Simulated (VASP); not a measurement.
A run of VASP 6.6.1:

INCAR

```
SYSTEM = C
PREC     = Accurate       ! precision mode
ENCUT    = 520            ! plane-wave cutoff, eV
EDIFF    = 1E-6           ! SCF threshold, eV
ISMEAR   = 0              ! smearing method
SIGMA    = 0.1            ! smearing width, eV
LREAL    = .FALSE.        ! projectors in reciprocal space
LASPH    = .TRUE.         ! aspherical terms in the spheres
NELM     = 80             ! most SCF steps
ALGO     = Normal         ! electronic algorithm
ISIF     = 2              ! what is computed and relaxed
LWAVE    = .FALSE.        ! write WAVECAR
LCHARG   = .FALSE.        ! write CHGCAR
GGA      = PS             ! functional
NBANDS   = 36             ! bands
```

KPOINTS

```
Automatic mesh
0
G
  9 9 1
  0 0 0
```

POSCAR

```
C
1.0
    2.4562499605      0.0000000000      0.0000000000
   -1.2281249803      2.1271748638      0.0000000000
    0.0000000000      0.0000000000     29.4918787000
C
12
Direct
    0.6666666700      0.3333333300      0.9983718000
    0.6666666700      0.3333333300      0.4983719100
    0.6666666700      0.3333333300      0.7327879500
    0.6666666700      0.3333333300      0.2327903300
    0.0000000000      0.0000000000      0.6158379900
    0.3333333300      0.6666666700      0.2327879500
    0.0000000000      0.0000000000      0.1158379900
    0.6666666700      0.3333333300      0.6158400100
    0.3333333300      0.6666666700      0.7327903300
    0.3333333300      0.6666666700      0.1158400100
    0.3333333300      0.6666666700      0.4983718000
    0.3333333300      0.6666666700      0.9983719100
```

Potentials or basis: VASP PAW PBE potentials, release 64 (C).

Command:

```sh
$ cat potpaw_PBE.64/C/POTCAR > POTCAR
$ mpirun -np 1 vasp_std > vasp.out
```

Hardware: 1 thread of Intel(R) Xeon(R) 6975P-C (Granite Rapids), on a shared host.

Task: Estimate the wall time of this run.

Result: Wall time 44 s on 1 thread of Intel(R) Xeon(R) 6975P-C (Granite Rapids), on a shared host, peak memory 0.25 GiB. Counts: scf iterations 19, k points 12.
